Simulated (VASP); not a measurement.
# Be15B8 (a cell with a defect) in VASP: a series of runs, part 2 of 2

VASP 6.6.1. The steps go on from the part before.

## Step 3: Single point, PBE

INCAR

```
  PREC = Accurate
  ENCUT = 520
  EDIFF = 1E-6
  ISMEAR = 1
  SIGMA = 0.15
  LREAL = Auto
  LASPH = True
  NELM = 100
  ALGO = Normal
  ISIF = 2
  LWAVE = False
  LCHARG = False
  GGA = PE
  NBANDS = 44
```

KPOINTS

```
regular mesh
0
Gamma
  3 3 3
```

POSCAR

```
Be15B8
1.0
    0.0000000000      4.6920320000      4.6920320000
    4.6920320000      0.0000000000      4.6920320000
    4.6920320000      4.6920320000      0.0000000000
Be B
15 8
Direct
    0.1246070999      0.1237443607      0.1254896599
    0.3750446502      0.3718381503      0.3740156717
    0.1246143462      0.1237400981      0.6253568816
    0.3750311166      0.3718516839      0.8782789631
    0.1256087981      0.6252891072      0.1241446137
    0.3735204704      0.8732024846      0.3762395482
    0.3743166074      0.8739999003      0.8754402144
    0.6240939959      0.1237728131      0.1256589895
    0.8739375605      0.3736170171      0.3758105230
    0.6201043599      0.1197853084      0.6296507569
    0.9144399484      0.4141311270      0.8353083483
    0.6240572315      0.6242908190      0.1254939225
    0.8721615709      0.8747220820      0.3740189751
    0.6240556330      0.6242981719      0.6253569882
    0.8721690304      0.8747122782      0.8782806682
   -0.0001487628      0.0022510503     -0.0014528886
   -0.0073505466      0.0098405126      0.4983546574
   -0.0020124543      0.4976695598      0.0182736392
   -0.0020141593      0.4976674285      0.4852593716
    0.4978594562     -0.0024583166      0.0023928865
    0.4978606284     -0.0024567181      0.5014019512
    0.5025702084      0.4995333578     -0.0014527821
    0.5101580722      0.4923321069      0.4983548706
```

Potentials or basis: VASP PAW PBE potentials, release 64 (Be, B).

Run with:

```bash
cat potpaw_PBE.64/Be/POTCAR potpaw_PBE.64/B/POTCAR > POTCAR
mpirun -np 1 vasp_std > vasp.out
```

OUTCAR:

```text
PREC = Accurate
   ENCUT = 520
   EDIFF = 1E-6
   ISMEAR = 1
   LREAL = Auto
   LASPH = True
   NELM = 100
   ISIF = 2
   GGA = PE

 ion  position               nearest neighbor table
   1  0.125  0.124  0.125-  17 2.02  16 2.02  20 2.02  18 2.03   4 2.34   6 2.34   7 2.35   9 2.35
                            13 2.35  11 2.38
   2  0.375  0.372  0.374-  21 2.03  22 2.03  19 2.05  23 2.06   8 2.33   3 2.34   5 2.34  10 2.35
                            12 2.35
   3  0.125  0.124  0.625-  17 2.02  16 2.02  21 2.02  19 2.03   2 2.34   6 2.34   7 2.35   9 2.35
                            15 2.35  11 2.38
   4  0.375  0.372  0.878-  20 2.03  22 2.03  18 2.05  23 2.06   8 2.33   1 2.34   5 2.34  10 2.35
                            14 2.35
   5  0.126  0.625  0.124-  18 1.96  19 1.96  22 2.04  16 2.04   7 2.33   4 2.34  15 2.34   2 2.34
                            13 2.34   9 2.36
   6  0.374  0.873  0.376-  21 2.03  20 2.03  23 2.06  17 2.06  14 2.34   3 2.34  12 2.34   1 2.34
                             8 2.35
   7  0.374  0.874  0.875-  20 2.03  21 2.03  16 2.03  22 2.03  10 2.31   5 2.33  14 2.35   3 2.35
                             1 2.35  12 2.35
   8  0.624  0.124  0.126-  20 2.04  21 2.04  16 2.04  22 2.04   2 2.33  13 2.33  15 2.33   4 2.33
                             6 2.35
[... 254 lines left out ...]
      3      -3.5191      2.00000
      4      -3.4119      2.00000
      5      -3.3871      2.00000
      6      -2.5639      2.00000
[... 577 lines left out ...]
     38      10.6268      0.00000
     39      10.7576      0.00000
 [bands above 39 left out]

------------------------ aborting loop because EDIFF is reached ----------------------------------------

  FORCE on cell =-STRESS in cart. coord.  units (eV):
  Direction    XX          YY          ZZ          XY          YZ          ZX
  --------------------------------------------------------------------------------------
  -------------------------------------------------------------------------------------
  Total      -11.5925680    -11.5918799    -13.9746827      1.9705966     -0.0009619     -0.0007013
  in kB      -89.9036539    -89.8983174   -108.3776295     15.2825357     -0.0074600     -0.0054388
  external PRESSURE =     -96.0598669 kB  Pullay stress =       0.0000000 kB

 VOLUME and BASIS-vectors are now :
 -----------------------------------------------------------------------------
  energy-cutoff  :      520.00
  volume of cell :      206.59
      direct lattice vectors                 reciprocal lattice vectors
     0.000000000  4.692032000  4.692032000    -0.106563638  0.106563638  0.106563638
     4.692032000  0.000000000  4.692032000     0.106563638 -0.106563638  0.106563638
     4.692032000  4.692032000  0.000000000     0.106563638  0.106563638 -0.106563638

 POSITION                                       TOTAL-FORCE (eV/Angst)
 -----------------------------------------------------------------------------------
      1.16941      1.17346      1.16527        -0.003225     -0.003740      0.017988
      3.49957      3.51462      3.50440         0.016247     -0.005290      0.060472
      3.51479      3.51889      1.16529         0.003804      0.003026      0.017889
      5.86565      5.88057      3.50440         0.005170     -0.015843      0.060550
      3.51637      1.17185      3.52324        -0.000180     -0.000066      0.069149
      5.86242      3.51790      5.84966        -0.000110     -0.000040      0.018972
[... 15 lines left out ...]
      7.02904      7.04329      4.70190        -0.029425      0.029360      0.091627
      4.64834      4.73198      4.70372         0.004562     -0.004205      0.032347
 -----------------------------------------------------------------------------------
    total drift:                                0.001009      0.000261      0.000475

  FREE ENERGIE OF THE ION-ELECTRON SYSTEM (eV)
  ---------------------------------------------------
  free  energy   TOTEN  =      -105.6025839627 eV

  energy  without entropy=     -105.5997767691  energy(sigma->0) =     -105.60164823
```

OSZICAR:

```text
N       E                     dE             d eps       ncg     rms          rms(c)
DAV:   1     0.786884142776E+02    0.78688E+02   -0.21985E+04  1232   0.106E+03
DAV:   2    -0.985851739916E+02   -0.17727E+03   -0.16794E+03  1588   0.186E+02
DAV:   3    -0.108626820742E+03   -0.10042E+02   -0.97743E+01  1608   0.409E+01
DAV:   4    -0.108802154302E+03   -0.17533E+00   -0.17466E+00  1592   0.581E+00
DAV:   5    -0.108805018348E+03   -0.28640E-02   -0.28618E-02  1608   0.704E-01    0.836E+00
DAV:   6    -0.106082756136E+03    0.27223E+01   -0.56632E+00  1480   0.709E+00    0.421E+00
DAV:   7    -0.105671151038E+03    0.41161E+00   -0.14336E+00  1560   0.427E+00    0.221E+00
DAV:   8    -0.105607250763E+03    0.63900E-01   -0.40011E-01  1536   0.219E+00    0.105E+00
DAV:   9    -0.105602363891E+03    0.48869E-02   -0.28150E-02  1576   0.847E-01    0.384E-01
DAV:  10    -0.105602442215E+03   -0.78324E-04   -0.59960E-03  1520   0.344E-01    0.670E-02
DAV:  11    -0.105602539739E+03   -0.97524E-04   -0.44149E-04  1568   0.856E-02    0.385E-02
DAV:  12    -0.105602570488E+03   -0.30749E-04   -0.65257E-05  1504   0.310E-02    0.145E-02
DAV:  13    -0.105602582479E+03   -0.11991E-04   -0.15758E-05  1512   0.164E-02    0.453E-03
DAV:  14    -0.105602583497E+03   -0.10181E-05   -0.16059E-06  1064   0.541E-03    0.224E-03
DAV:  15    -0.105602583963E+03   -0.46586E-06   -0.67374E-07   864   0.326E-03
   1 F= -.10560258E+03 E0= -.10560165E+03  d E =-.280719E-02
```

It took 3.9 min on 1 thread of Intel Xeon Platinum 8559C (Emerald Rapids), shared host; peak memory 0.36 GiB.

What came out:

```yaml
Free_energy: -105.6026 eV
Pressure: -9.6 GPa
Largest_force: 0.984 eV/Å
Band_gap_on_the_k_mesh: none (metal or under the smearing width)
```

Forces in eV/Å, atoms in the order of the input:
```
Be  -0.003 -0.004  0.018
Be   0.016 -0.005  0.060
Be   0.004  0.003  0.018
Be   0.005 -0.016  0.061
Be   0.000  0.000  0.069
Be   0.000  0.000  0.019
Be   0.000  0.000  0.028
Be   0.000  0.000  0.061
Be   0.000  0.000  0.045
Be   0.000  0.000  0.024
Be   0.000  0.000 -0.984
Be  -0.004 -0.003  0.018
Be  -0.005  0.016  0.060
Be   0.003  0.004  0.018
Be  -0.016  0.005  0.061
B    0.030 -0.029  0.091
B   -0.005  0.005  0.032
B   -0.060 -0.060  0.050
B    0.060  0.060  0.050
B   -0.004 -0.005  0.038
B    0.004  0.004  0.038
B   -0.029  0.029  0.092
B    0.005 -0.004  0.032
```

Caveat: the k mesh is coarse (spacing up to 0.39 Å⁻¹), so the values aren't converged.

## Step 4: Single point, PBE

INCAR

```
PREC = Accurate
ENCUT = 520
EDIFF = 1E-6
ISMEAR = 1
SIGMA = 0.15
LREAL = Auto
LASPH = True
NELM = 60
ALGO = Normal
ISIF = 2
LWAVE = False
LCHARG = False
GGA = PE
NBANDS = 44
```

KPOINTS

```
Automatic mesh
0
Gamma
  3 3 3
```

POSCAR

```
Be15B8
1.0
    0.0000000000      4.6920320000      4.6920320000
    4.6920320000      0.0000000000      4.6920320000
    4.6920320000      4.6920320000      0.0000000000
Be B
15 8
Direct
    0.1245038397      0.1243079757      0.1256430050
    0.3742061009      0.3723672388      0.3748725499
    0.1245086351      0.1243033935      0.6248272603
    0.3741952314      0.3723802395      0.8778120013
    0.1245026675      0.6241740252      0.1252978454
    0.3745775817      0.8742510708      0.3752274068
    0.3755180058      0.8751919211      0.8742848514
    0.6228531689      0.1225219692      0.1269456389
    0.8744757069      0.3741432283      0.3753226747
    0.6205278438      0.1201996278      0.6292716034
    0.9567135305      0.4563976759      0.7930803754
    0.6246294782      0.6241789272      0.1256488660
    0.8727011026      0.8738728764      0.3748754271
    0.6246283060      0.6241841488      0.6248263013
    0.8727083490      0.8738647776      0.8778144522
    0.0012836656     -0.0015613704     -0.0002220786
   -0.0065518522      0.0077562344      0.4990371975
   -0.0010981383      0.4985738588      0.0225293647
   -0.0011006958      0.4985713013      0.4792677245
    0.4982928505     -0.0020349392      0.0019396713
    0.4982937030     -0.0020336605      0.5010790634
    0.4987691900      0.5009558758     -0.0002231443
    0.5080845570      0.4931204647      0.4990370910
```

Run with:

```bash
cat potpaw_PBE.64/Be/POTCAR potpaw_PBE.64/B/POTCAR > POTCAR
mpirun -np 1 vasp_std > vasp.out
```

Wall time 3.6 min (1 thread of Intel Xeon Platinum 8559C (Emerald Rapids), shared host); peak memory 0.37 GiB.

The run converged. Its results:

```yaml
Free_energy: -105.2038 eV
Pressure: -9.0 GPa
Largest_force: 0.816 eV/Å
Band_gap_on_the_k_mesh: none (metal or under the smearing width)
```

Forces on the atoms (eV/Å):
```
Be   0.015 -0.014  0.014
Be   0.013 -0.012  0.041
Be   0.014 -0.015  0.014
Be   0.012 -0.012  0.042
Be   0.000  0.000  0.103
Be   0.000  0.000  0.026
Be   0.000  0.000  0.023
Be   0.000  0.000  0.024
Be   0.000  0.000 -0.004
Be   0.000  0.000 -0.002
Be   0.000  0.000 -0.816
Be  -0.014  0.015  0.014
Be  -0.012  0.013  0.041
Be  -0.015  0.014  0.014
Be  -0.012  0.012  0.042
B    0.042 -0.042  0.085
B    0.017 -0.017  0.035
B    0.008  0.008  0.061
B   -0.008 -0.008  0.060
B   -0.002 -0.002  0.032
B    0.002  0.002  0.031
B   -0.042  0.043  0.085
B   -0.017  0.017  0.035
```

Stress tensor (GPa, compression positive):
```
 -8.20   2.67   0.00
  2.67  -8.20   0.00
  0.00   0.00 -10.71
```

Levels at points of the mesh, in eV from the Fermi level:
```csv
k point,band 26,band 27,band 28,band 29,band 30,band 31
"(0.00, 0.00, 0.00)",0.65,0.66,0.87,1.11,2.34,2.60
```

Caveat: the k mesh is coarse (spacing up to 0.39 Å⁻¹), so the values aren't converged.
